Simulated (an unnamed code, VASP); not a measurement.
# MoS2 (P6_3/mmc (measured, COD) MoS2, displaced supercell): VASP beside the unnamed code

Aim: how closely do two programs agree when they are given the same cell, functional and k mesh? The cell is taken from a series of runs on this material, whose earlier steps may have relaxed, scaled, displaced or heated it; both programs get it as it stands.

Main program and level: unnamed code; plane waves, with VASP 6.6.1 beside it; PBE.

## 1. Set-up

The cell holds 54 atoms: 18 Mo and 36 S. Cell: a = 9.507 Å, b = 9.507 Å, c = 12.324 Å, α = 90.0°, β = 90.0°, γ = 120.0°. It derives from MoS2 (P6_3/mmc (measured, COD)), repeated 3×3×1. As first built, before any earlier steps moved the atoms or strained the cell (in the runner's words): P6_3/mmc (measured, COD) MoS2 (cell 3.169, 3.169, 12.32, 90, 90, 120), 3 x 3 x 1 conventional cells; every coordinate displaced by a Gaussian of 0.05 A Then every atom was moved at random, 0.02 A r.m.s. a Cartesian component (hydrogen 0.6 of that).

## 2. The unnamed code: single point, PBE

The unnamed code runs on its default PAW (the set named soft_2) files.

A single point takes one fixed geometry, so differences don't come from the geometry; what else differs is listed under the comparison.

input.yaml

```yaml
crystal:
  lattice:
    - [9.507, 0.0, 0.0]
    - [-4.7535, 8.2333, 0.0]
    - [0.0, 0.0, 12.324]
  atoms:
    - { symbol: Mo, position: [0.11634, 0.22549, 0.24621] }
    - { symbol: Mo, position: [0.21671, 0.10681, 0.73925] }
    - { symbol: S, position: [0.1117, 0.21164, 0.62593] }
    - { symbol: S, position: [0.21442, 0.10675, 0.12279] }
    - { symbol: S, position: [0.23034, 0.1229, 0.3687] }
    - { symbol: S, position: [0.11276, 0.22635, 0.87597] }
    - { symbol: Mo, position: [0.11714, 0.55776, 0.25082] }
    - { symbol: Mo, position: [0.22389, 0.44286, 0.74743] }
    - { symbol: S, position: [0.12045, 0.56325, 0.61984] }
    - { symbol: S, position: [0.22762, 0.44965, 0.11977] }
    - { symbol: S, position: [0.23682, 0.45738, 0.3763] }
    - { symbol: S, position: [0.11672, 0.56369, 0.87694] }
    - { symbol: Mo, position: [0.12325, 0.89579, 0.24083] }
    - { symbol: Mo, position: [0.21086, 0.764, 0.75115] }
    - { symbol: S, position: [0.10446, 0.89131, 0.61748] }
    - { symbol: S, position: [0.21537, 0.77486, 0.12717] }
    - { symbol: S, position: [0.22517, 0.78416, 0.37715] }
    - { symbol: S, position: [0.12179, 0.89267, 0.87477] }
    - { symbol: Mo, position: [0.44373, 0.22129, 0.24654] }
    - { symbol: Mo, position: [0.55546, 0.10974, 0.75631] }
    - { symbol: S, position: [0.4491, 0.21711, 0.61961] }
    - { symbol: S, position: [0.54514, 0.10257, 0.1267] }
    - { symbol: S, position: [0.55883, 0.10184, 0.37549] }
    - { symbol: S, position: [0.4458, 0.22286, 0.87243] }
    - { symbol: Mo, position: [0.44376, 0.54956, 0.25982] }
    - { symbol: Mo, position: [0.55648, 0.44448, 0.75201] }
    - { symbol: S, position: [0.45393, 0.55622, 0.62691] }
    - { symbol: S, position: [0.55427, 0.44681, 0.12698] }
    - { symbol: S, position: [0.55034, 0.444, 0.37923] }
    - { symbol: S, position: [0.44906, 0.56042, 0.87463] }
    - { symbol: Mo, position: [0.45603, 0.89318, 0.25398] }
    - { symbol: Mo, position: [0.55971, 0.77246, 0.7492] }
    - { symbol: S, position: [0.44301, 0.89009, 0.6227] }
    - { symbol: S, position: [0.54841, 0.77449, 0.11826] }
    - { symbol: S, position: [0.54712, 0.77892, 0.37243] }
    - { symbol: S, position: [0.44848, 0.88421, 0.87762] }
    - { symbol: Mo, position: [0.77389, 0.21511, 0.25264] }
    - { symbol: Mo, position: [0.89314, 0.1108, 0.74921] }
    - { symbol: S, position: [0.78007, 0.22206, 0.61506] }
    - { symbol: S, position: [0.8983, 0.1172, 0.12215] }
    - { symbol: S, position: [0.89036, 0.12091, 0.36275] }
    - { symbol: S, position: [0.77179, 0.22062, 0.87581] }
    - { symbol: Mo, position: [0.78495, 0.55964, 0.25897] }
    - { symbol: Mo, position: [0.88732, 0.43314, 0.74839] }
    - { symbol: S, position: [0.7796, 0.55033, 0.62801] }
    - { symbol: S, position: [0.88489, 0.44027, 0.12105] }
    - { symbol: S, position: [0.88277, 0.44651, 0.37643] }
    - { symbol: S, position: [0.77543, 0.54536, 0.87746] }
    - { symbol: Mo, position: [0.77171, 0.88706, 0.25091] }
    - { symbol: Mo, position: [0.89654, 0.78108, 0.75194] }
    - { symbol: S, position: [0.78321, 0.89127, 0.62168] }
    - { symbol: S, position: [0.885, 0.77348, 0.1277] }
    - { symbol: S, position: [0.89827, 0.77874, 0.3775] }
    - { symbol: S, position: [0.77232, 0.88447, 0.87438] }
kpoints:
  mp_grid: { grid: [1, 1, 1] }
hamiltonian:
  xc: pbe
scf:
  occupations: { method: fermi_dirac, width: 0.05 }
output:
  forces: true
  eigenvalues: true
  populations: true
  stress: true
```

Started as:

```console
> dft run input.yaml --threads 4 --pin off --max-ram 8192MiB --backend cpu --events-out ev --progress --plain --runs-dir out
```

Numbers of over 12 decimals in the logs are rounded to 6 here.

The log of the run:

```text
Engine: dft, aarch64-unknown-linux-gnu
Pseudopotentials: kind: paw
Pseudopotential: Mo, paw, valence charge 14, recommended cutoff 420 eV (normal), Mo.paw
Pseudopotential: S, paw, valence charge 6, recommended cutoff 420 eV (normal), S.paw
Functional definition: PBE
  parameter kappa = 0.804
  parameter beta = 0.066725
  exchange = pbe_x(kappa = kappa, mu = beta*pi^2/3)
  correlation = pbe_c(beta = beta)
Crystal: 54 atoms, lattice volume = 964.649 Å³
Basis set: ecut = 420 eV, 18809 PW (Γ), exchange–correlation on 128×128×180 points (8 copies of the dense FFT grid, shifted against one another)
Bands: 288, of which v1, the nominal top of the filled ones, is band 234 counted from 1 (233 counted from 0)
Symmetry: 1 space group operations
Space group: P1 (ITA 1), of the structure as read, at distance tolerance 9.9e-5 Å
k-points: 1
Non-local potential: Mo, projectors of the file, l = 0: 3, l = 1: 2, l = 2: 2, l = 3: 1
Non-local potential: S, projectors of the file, l = 0: 2, l = 1: 2, l = 2: 2
PAW form: soft (Blöchl's): semilocal exchange-correlation on the pseudo side does not see the compensation charge
PAW one-centre angular grid: Mo, 590 points (default); XC on 64 Gauss nodes
PAW one-centre angular grid: S, 110 points (default); XC on 64 Gauss nodes
Initial density: superposition of atomic densities (neutral atoms: chi_scale 0, normalization atom), corrected by the library's trained network
Initial wavefunctions: pseudopotential atomic-orbital guess
Functional: x = pbe(κ = 0.804, μ = 0.219515), c = pbe(β = 0.066725)
SCF iter   1: F=—  HF=-121725.961562 eV  |F-HF|=—  |Δ(HF+E_count)|=         —  Δρ=8.42e-3  dr2=8.55e-1  ethr=1.77e-3  ⟨swp⟩=6.0  Hψ=1097  notcnv=0
preconditioner: auto → Resta (q_TF=auto, 2.418 Å⁻¹)  ε∞=8.7  [insulator: Δε(μ)=0.797 eV  Ē_g=7.768 eV  σ=0.050 eV  W_gap=1.00  n_scr=224 (ndim 8)  ℏωp=21.5 eV  f_vac=0.018  D(μ)=0.03/eV (n_scr^D=0)  ε∞_Penn≈8.7]
SCF iter   2: F=—  HF=-121725.928941 eV  |F-HF|=—  |Δ(HF+E_count)|=   3.26e-2  Δρ=4.30e-3  dr2=1.27e-1  ethr=1.83e-4  ⟨swp⟩=3.0  Hψ=545  notcnv=0  defer=20
SCF iter   3: F=—  HF=-121725.936726 eV  |F-HF|=—  |Δ(HF+E_count)|=   7.78e-3  Δρ=2.37e-3  dr2=3.23e-2  ethr=2.72e-5  ⟨swp⟩=2.0  Hψ=385  notcnv=0  defer=20
SCF iter   4: F=—  HF=-121725.949868 eV  |F-HF|=—  |Δ(HF+E_count)|=   1.31e-2  Δρ=1.53e-3  dr2=3.73e-2  ethr=6.90e-6  ⟨swp⟩=2.0  Hψ=393  notcnv=0  defer=20
SCF iter   5: F=—  HF=-121725.948999 eV  |F-HF|=—  |Δ(HF+E_count)|=   8.70e-4  Δρ=3.84e-4  dr2=1.37e-3  ethr=6.90e-6  ⟨swp⟩=2.0  Hψ=338  notcnv=0  defer=20
SCF iter   6: F=—  HF=-121725.949341 eV  |F-HF|=—  |Δ(HF+E_count)|=   3.42e-4  Δρ=1.49e-4  dr2=4.75e-4  ethr=2.93e-7  ⟨swp⟩=2.0  Hψ=394  notcnv=0  defer=20
SCF iter   7: F=—  HF=-121725.949319 eV  |F-HF|=—  |Δ(HF+E_count)|=   2.15e-5  Δρ=4.56e-5  dr2=3.50e-5  ethr=1.01e-7  ⟨swp⟩=2.0  Hψ=339  notcnv=0  defer=20
SCF iter   8: F=—  HF=-121725.951911 eV  |F-HF|=—  |Δ(HF+E_count)|=   2.59e-3  Δρ=2.17e-5  dr2=6.62e-6  ethr=7.47e-9  ⟨swp⟩=2.0  Hψ=418  notcnv=0  defer=20
SCF iter   9: F=—  HF=-121725.951916 eV  |F-HF|=—  |Δ(HF+E_count)|=   4.91e-6  Δρ=1.97e-5  dr2=9.78e-6  ethr=1.41e-9  ⟨swp⟩=2.0  Hψ=403  notcnv=0  defer=20
SCF iter  10: F=—  HF=-121725.951916 eV  |F-HF|=—  |Δ(HF+E_count)|=   1.86e-7  Δρ=5.40e-6  dr2=6.49e-7  ethr=1.41e-9  ⟨swp⟩=2.0  Hψ=393  notcnv=0  defer=20
SCF iter  11: F=—  HF=-121725.951916 eV  |F-HF|=—  |Δ(HF+E_count)|=   1.51e-7  Δρ=2.99e-6  dr2=1.30e-7  ethr=1.39e-10  ⟨swp⟩=2.0  Hψ=393  notcnv=0  defer=20
SCF iter  12: F=-121725.951916 eV  HF=-121725.951916 eV  |F-HF|=4.66e-8  |Δ(HF+E_count)|=   7.92e-8  Δρ=1.77e-6  dr2=7.75e-8  ethr=2.14e-11  ⟨swp⟩=11.0  Hψ=1176  notcnv=0
SCF 1 converged in 12 iterations: F = -121725.951916 eV  dr2 = 7.75e-8
  greatest PAW one-centre occupation: 0.998 electrons in one spin orbital (limit 2), on the Mo atom at site 30 (counted from 0), in its partial waves of l = 0
SCF converged after 12 iterations
Free energy (F): -121725.951916 eV
Harris-Foulkes:  -121725.951916 eV  (|F-HF|=4.66e-8)
Internal energy: -121725.951354 eV  (E = F + TS)
E sigma→0 (E₀):  -121725.951635 eV
Entropy (-TS):   -0.000562 eV (-0.010 meV/atom)
Fermi energy:    11.378239 eV
--- Per-component energies (eV) ---
  E_band       = -2802.954883
  E_kinetic    = 11834.709458
  E_local      = -35744.730923  (includes V_loc(G=0)·N_el)
  E_nonlocal   = 3594.082819
  E_hartree    = 13788.940783
  E_xc         = -6819.758236
  E_vxc        = -7299.213352  (∫ρ·V_xc dr)
  E_paw        = -79231.777665  (= ΣΔE_a)
  E_vpaw       = -2765.701170  (= ΣTr[D̂ρ^β])
  E_aug_tail   = 0.000808  (compensation charges beyond the density's cutoff)
  E_ewald      = -29147.418398
  E_smearing   = -0.000562  (= −TS)
  E_closure    = 0.000000  (closes the sum)
  Σ components = -121725.951916   (vs F -121725.951916, Δ=0.00e0)
--- Forces (eV/Å), atoms counted from 1 ---
  atom   1  Mo    -0.51949339     1.14314545     0.12157638
  atom   2  Mo     2.24558916     0.27280293     3.20373655
  atom   3  S     -1.38622705     1.39511529    -1.62925521
  atom   4  S      0.86771106     1.20304559    -1.28514906
  atom   5  S     -0.11994831    -1.08656010     0.93194024
  atom   6  S      0.39949692    -0.50019799    -0.42985826
  atom   7  Mo    -1.27041974    -0.60077035    -0.12934923
  atom   8  Mo     0.07430334     0.71723535     0.35936723
  atom   9  S     -0.48456455    -1.45299029     0.17545052
  atom  10  S      0.17717076     0.04425657     0.90231891
  atom  11  S     -1.56842735    -1.66946100     1.11899897
  atom  12  S      0.00326640    -1.90609529     0.14337965
  atom  13  Mo    -2.52868936    -1.12532150     3.43135139
  atom  14  Mo     1.17675213     3.43722533    -1.26087874
  atom  15  S      0.73189605    -1.03227110     0.34102809
  atom  16  S      1.95846543     0.01164305    -1.07077566
  atom  17  S      0.29435545    -0.06960976    -0.40630832
  atom  18  S     -0.78651208    -0.04392768    -0.04021393
  atom  19  Mo     0.45206345     0.23786915     0.50723680
  atom  20  Mo     0.41743029    -0.27143877    -2.59431679
  atom  21  S     -0.19463111     0.34253691     0.72431053
  atom  22  S      0.95861175     0.71297200    -0.71662006
  atom  23  S     -0.89367736     1.22441394     0.98879492
  atom  24  S     -0.83872406    -0.43071457     0.39509694
[...]
atom  47  S      1.73893473    -0.67036535     0.68118425
  atom  48  S      0.28974537     0.68068529    -0.33538719
  atom  49  Mo     1.23841626     0.18361016    -1.01602652
  atom  50  Mo    -0.91515399    -1.00480763    -0.14393348
  atom  51  S      0.10559538    -0.38809832     0.46255770
  atom  52  S      0.05506410     0.25188418    -0.11507459
  atom  53  S     -0.23859091     1.06513507    -0.21344860
  atom  54  S      0.95875950     0.46996871     0.30007431
  max |Σ_I F_I| component: 3.88e-5 eV/Å
--- Stress (GPa, compression-positive) ---
        4.137153      -0.686573       0.261678
       -0.686573       4.267256      -1.434352
        0.261678      -1.434352       5.385407
  P = ⅓ Tr σ = 4.5966 GPa (45.966 kbar)
--- Band table (eV) ---
  k-point 0: bands = [... 230 lower, 10.2675, 10.3987, 10.4300, 10.9713, 11.8067, 11.8655, 11.9019, 11.9341, ... 50 higher]
--- Löwdin populations: 54 sites ---
  site symbol       q [e]
     0     Mo     13.7635
     1     Mo     13.7450
     2      S      5.9749
     3      S      5.9914
     4      S      6.0203
     5      S      6.0649
     6     Mo     13.7156
     7     Mo     13.7502
     8      S      6.0448
     9      S      6.0586
    10      S      6.0112
    11      S      6.0227
    12     Mo     13.7406
    13     Mo     13.7279
    14      S      6.0290
    15      S      6.0057
    16      S      6.0666
    17      S      6.0426
    18     Mo     13.7585
    19     Mo     13.7066
    20      S      6.0747
    21      S      6.0248
    22      S      6.0118
    23      S      6.0356
[...]
46      S      6.0440
    47      S      6.0626
    48     Mo     13.7193
    49     Mo     13.7121
    50      S      6.0485
    51      S      6.0408
    52      S      6.0675
    53      S      6.0341
  spilling = 0.007182 (of n_electrons = 468.000000)
```

Elapsed: 11 s, on 4 threads of Arm Neoverse V1, shared host; peak memory 1.1 GiB.

Reading the cycles: dr2 is the Hartree energy of the density residual (eV), the measure of convergence; HF is the Harris–Foulkes estimate of the energy, which meets the free energy F at convergence.

The run ends at a pressure of 4.60 GPa, with forces up to 4.8 eV/Å.

## 3. VASP: single point, PBE

The same cell, functional, mesh and smearing now go to VASP, with its own data sets.

Lines of VASP's logs that name or quote its potential files are left out.

INCAR

```
SYSTEM = MoS2
PREC = Accurate
ENCUT = 500
EDIFF = 1E-06
NELM = 120
ISMEAR = -1
SIGMA = 0.05
LREAL = Auto
ALGO = Normal
GGA = PE
NBANDS = 272
LASPH = .TRUE.
LORBIT = 11
LWAVE = .FALSE.
LCHARG = .FALSE.
ISIF = 2
GGA_COMPAT = .FALSE.
EFERMI = MIDGAP
NCORE = 2
```

POSCAR

```
MoS2
1.0
    9.5070000000      0.0000000000      0.0000000000
   -4.7535000000      8.2333000000      0.0000000000
    0.0000000000      0.0000000000     12.3240000000
Mo S
18 36
Direct
    0.1163400000      0.2254900000      0.2462100000
    0.2167100000      0.1068100000      0.7392500000
    0.1171400000      0.5577600000      0.2508200000
    0.2238900000      0.4428600000      0.7474300000
    0.1232500000      0.8957900000      0.2408300000
    0.2108600000      0.7640000000      0.7511500000
    0.4437300000      0.2212900000      0.2465400000
    0.5554600000      0.1097400000      0.7563100000
    0.4437600000      0.5495600000      0.2598200000
    0.5564800000      0.4444800000      0.7520100000
    0.4560300000      0.8931800000      0.2539800000
    0.5597100000      0.7724600000      0.7492000000
    0.7738900000      0.2151100000      0.2526400000
    0.8931400000      0.1108000000      0.7492100000
    0.7849500000      0.5596400000      0.2589700000
    0.8873200000      0.4331400000      0.7483900000
    0.7717100000      0.8870600000      0.2509100000
    0.8965400000      0.7810800000      0.7519400000
    0.1117000000      0.2116400000      0.6259300000
    0.2144200000      0.1067500000      0.1227900000
    0.2303400000      0.1229000000      0.3687000000
    0.1127600000      0.2263500000      0.8759700000
    0.1204500000      0.5632500000      0.6198400000
    0.2276200000      0.4496500000      0.1197700000
    0.2368200000      0.4573800000      0.3763000000
    0.1167200000      0.5636900000      0.8769400000
    0.1044600000      0.8913100000      0.6174800000
    0.2153700000      0.7748600000      0.1271700000
    0.2251700000      0.7841600000      0.3771500000
    0.1217900000      0.8926700000      0.8747700000
    0.4491000000      0.2171100000      0.6196100000
    0.5451400000      0.1025700000      0.1267000000
    0.5588300000      0.1018400000      0.3754900000
    0.4458000000      0.2228600000      0.8724300000
    0.4539300000      0.5562200000      0.6269100000
    0.5542700000      0.4468100000      0.1269800000
    0.5503400000      0.4440000000      0.3792300000
    0.4490600000      0.5604200000      0.8746300000
    0.4430100000      0.8900900000      0.6227000000
    0.5484100000      0.7744900000      0.1182600000
    0.5471200000      0.7789200000      0.3724300000
    0.4484800000      0.8842100000      0.8776200000
    0.7800700000      0.2220600000      0.6150600000
    0.8983000000      0.1172000000      0.1221500000
    0.8903600000      0.1209100000      0.3627500000
    0.7717900000      0.2206200000      0.8758100000
    0.7796000000      0.5503300000      0.6280100000
    0.8848900000      0.4402700000      0.1210500000
    0.8827700000      0.4465100000      0.3764300000
    0.7754300000      0.5453600000      0.8774600000
    0.7832100000      0.8912700000      0.6216800000
    0.8850000000      0.7734800000      0.1277000000
    0.8982700000      0.7787400000      0.3775000000
    0.7723200000      0.8844700000      0.8743800000
```

KPOINTS

```
Automatic mesh
0
Gamma
1 1 1
0 0 0
```

The projector-augmented-wave data sets are Mo_sv and S (PBE family, release 64).

Started as:

```console
> mpirun -np 8 vasp_gam
```

The log of the run:

```text
[banner, memory and clock lines left out]
running    8 mpi-ranks, on    1 nodes
[...]
LDA part: xc-table for (Slater+PW92), standard interpolation
 POSCAR, INCAR and KPOINTS ok, starting setup
[...]
entering main loop
       N       E                     dE             d eps       ncg     rms          rms(c)
DAV:   1     0.648942399856E+04    0.64894E+04   -0.28028E+05   592   0.169E+03
DAV:   2     0.264456708168E+03   -0.62250E+04   -0.60368E+04   680   0.482E+02
DAV:   3    -0.380670643632E+03   -0.64513E+03   -0.61723E+03   688   0.137E+02
DAV:   4    -0.412283836776E+03   -0.31613E+02   -0.31271E+02   656   0.278E+01
[...]
DAV:  18    -0.388618599132E+03   -0.29550E-05   -0.10640E-05   624   0.983E-03    0.183E-02
DAV:  19    -0.388618600347E+03   -0.12153E-05   -0.41954E-06   512   0.633E-03    0.893E-03
DAV:  20    -0.388618600831E+03   -0.48456E-06   -0.10249E-06   368   0.268E-03
   1 F= -.38861860E+03 E0= -.38861836E+03  d E =-.482151E-03
```

Hardware: 8 MPI ranks of AMD EPYC 9R45 (Zen 5), shared host.

OUTCAR, selected parts (step 3):

```text
  Total       24.2747614     25.0458100     31.2958870     -4.0856654     -8.6076203      1.5383358
  in kB       40.3177630     41.5983918     51.9790961     -6.7858500    -14.2963299      2.5550100
  external PRESSURE =      44.6317503 kB  Pullay stress =       0.0000000 kB

 POSITION                                       TOTAL-FORCE (eV/Angst)
 -----------------------------------------------------------------------------------
      0.03418      1.85653      3.03429        -0.518219      1.139604      0.118775
      1.55254      0.87940      9.11052         2.237641      0.275622      3.189053
     -1.53766      4.59221      3.09111        -1.271032     -0.597096     -0.130894
      0.02339      3.64620      9.21133         0.073948      0.715596      0.359725
     -3.08640      7.37531      2.96799        -2.524452     -1.126632      3.418105
     -1.62703      6.29024      9.25717         1.176808      3.429813     -1.257008
      3.16664      1.82195      3.03836         0.450889      0.236841      0.505562
      4.75911      0.90352      9.32076         0.418004     -0.269762     -2.586767
      1.60649      4.52469      3.20202        -0.179347      2.187743     -4.270053
      3.17762      3.65954      9.26777         0.534420     -0.613405     -0.658265
      0.08975      7.35382      3.13005        -3.242368     -1.848363     -2.408590
      1.64927      6.35989      9.23314        -1.018456      1.327457     -0.848635
      6.33485      1.77107      3.11354        -1.012578      2.349390     -2.939876
      7.96439      0.91225      9.23326        -1.485627     -0.209062      0.132993
[...]
-----------------------------------------------------------------------------------
    total drift:                               -0.014737     -0.012496      0.004917

  FREE ENERGIE OF THE ION-ELECTRON SYSTEM (eV)
  ---------------------------------------------------
  free  energy   TOTEN  =      -388.6186008314 eV

  energy  without entropy=     -388.6181186800  energy(sigma->0) =     -388.61835976

[... 2 further parts left out ...]
[key lines of the parts left out:]
E-fermi :   7.9738
```

This run has no spin polarisation, so a moment on Mo, if there is one, isn't seen.

## 4. Side by side

Known differences besides the potentials themselves: the cutoff is 420 eV in the unnamed code and 500 eV in VASP (PREC = Accurate, projectors in real space). Total energies have different zeros and are not compared.

Both answers:

```
              quantity  unnamed  VASP  difference
        pressure (GPa)    4.60   4.46       +0.13
gap on the k mesh (eV)   0.835  0.852      -0.017
```

Forces on 10 of the 54 atoms, those with the largest forces and the largest differences (eV/Å; atoms numbered as in POSCAR):

```
atom         unnamed x, y, z            VASP x, y, z
 Mo2     2.246, 0.273, 3.204     2.238, 0.276, 3.189
 Mo5   -2.529, -1.125, 3.431   -2.524, -1.127, 3.418
 Mo6    1.177, 3.437, -1.261    1.177, 3.430, -1.257
 Mo9   -0.178, 2.191, -4.286   -0.179, 2.188, -4.270
Mo11  -3.248, -1.853, -2.419  -3.242, -1.848, -2.409
Mo13   -1.023, 2.356, -2.952   -1.013, 2.349, -2.940
 S19   -1.386, 1.395, -1.629   -1.379, 1.385, -1.612
 S21   -0.120, -1.087, 0.932   -0.118, -1.082, 0.911
 S41    1.876, -0.342, 1.972    1.866, -0.345, 1.952
 S45    1.532, -1.275, 2.830    1.522, -1.269, 2.813
```

The forces differ by 7.9 meV/Å r.m.s., which is 0.7 % of the r.m.s. force of 1.184 eV/Å (both taken over all components). A gap on the mesh is an upper bound, since the band edges may lie between its points.

## 5. Results

```json
{
 "r.m.s. force difference (single point, PBE)": "0.67 % of the r.m.s. force"
}
```

The r.m.s. force difference is 0.67 % of the r.m.s. force (single point, PBE), within the 3 % picked in this series as the mark of a large difference. How closely two codes agree says nothing of how well the functional describes the real material.

[Lines on the potential files, build, host, timing and source positions are cut from VASP's logs without a mark.]

[Logs are printed without paths, hosts, clocks, repeated set-up lines and the standing remarks that a program may print on its own settings, such as how far it seeks lower states.]

[Hosts, paths, dates, database ids (printed as entryN), source tags and the programs' standing remarks are cut or masked in the printed files.]

[VASP runs that did not converge can be left out without a line of their own.]
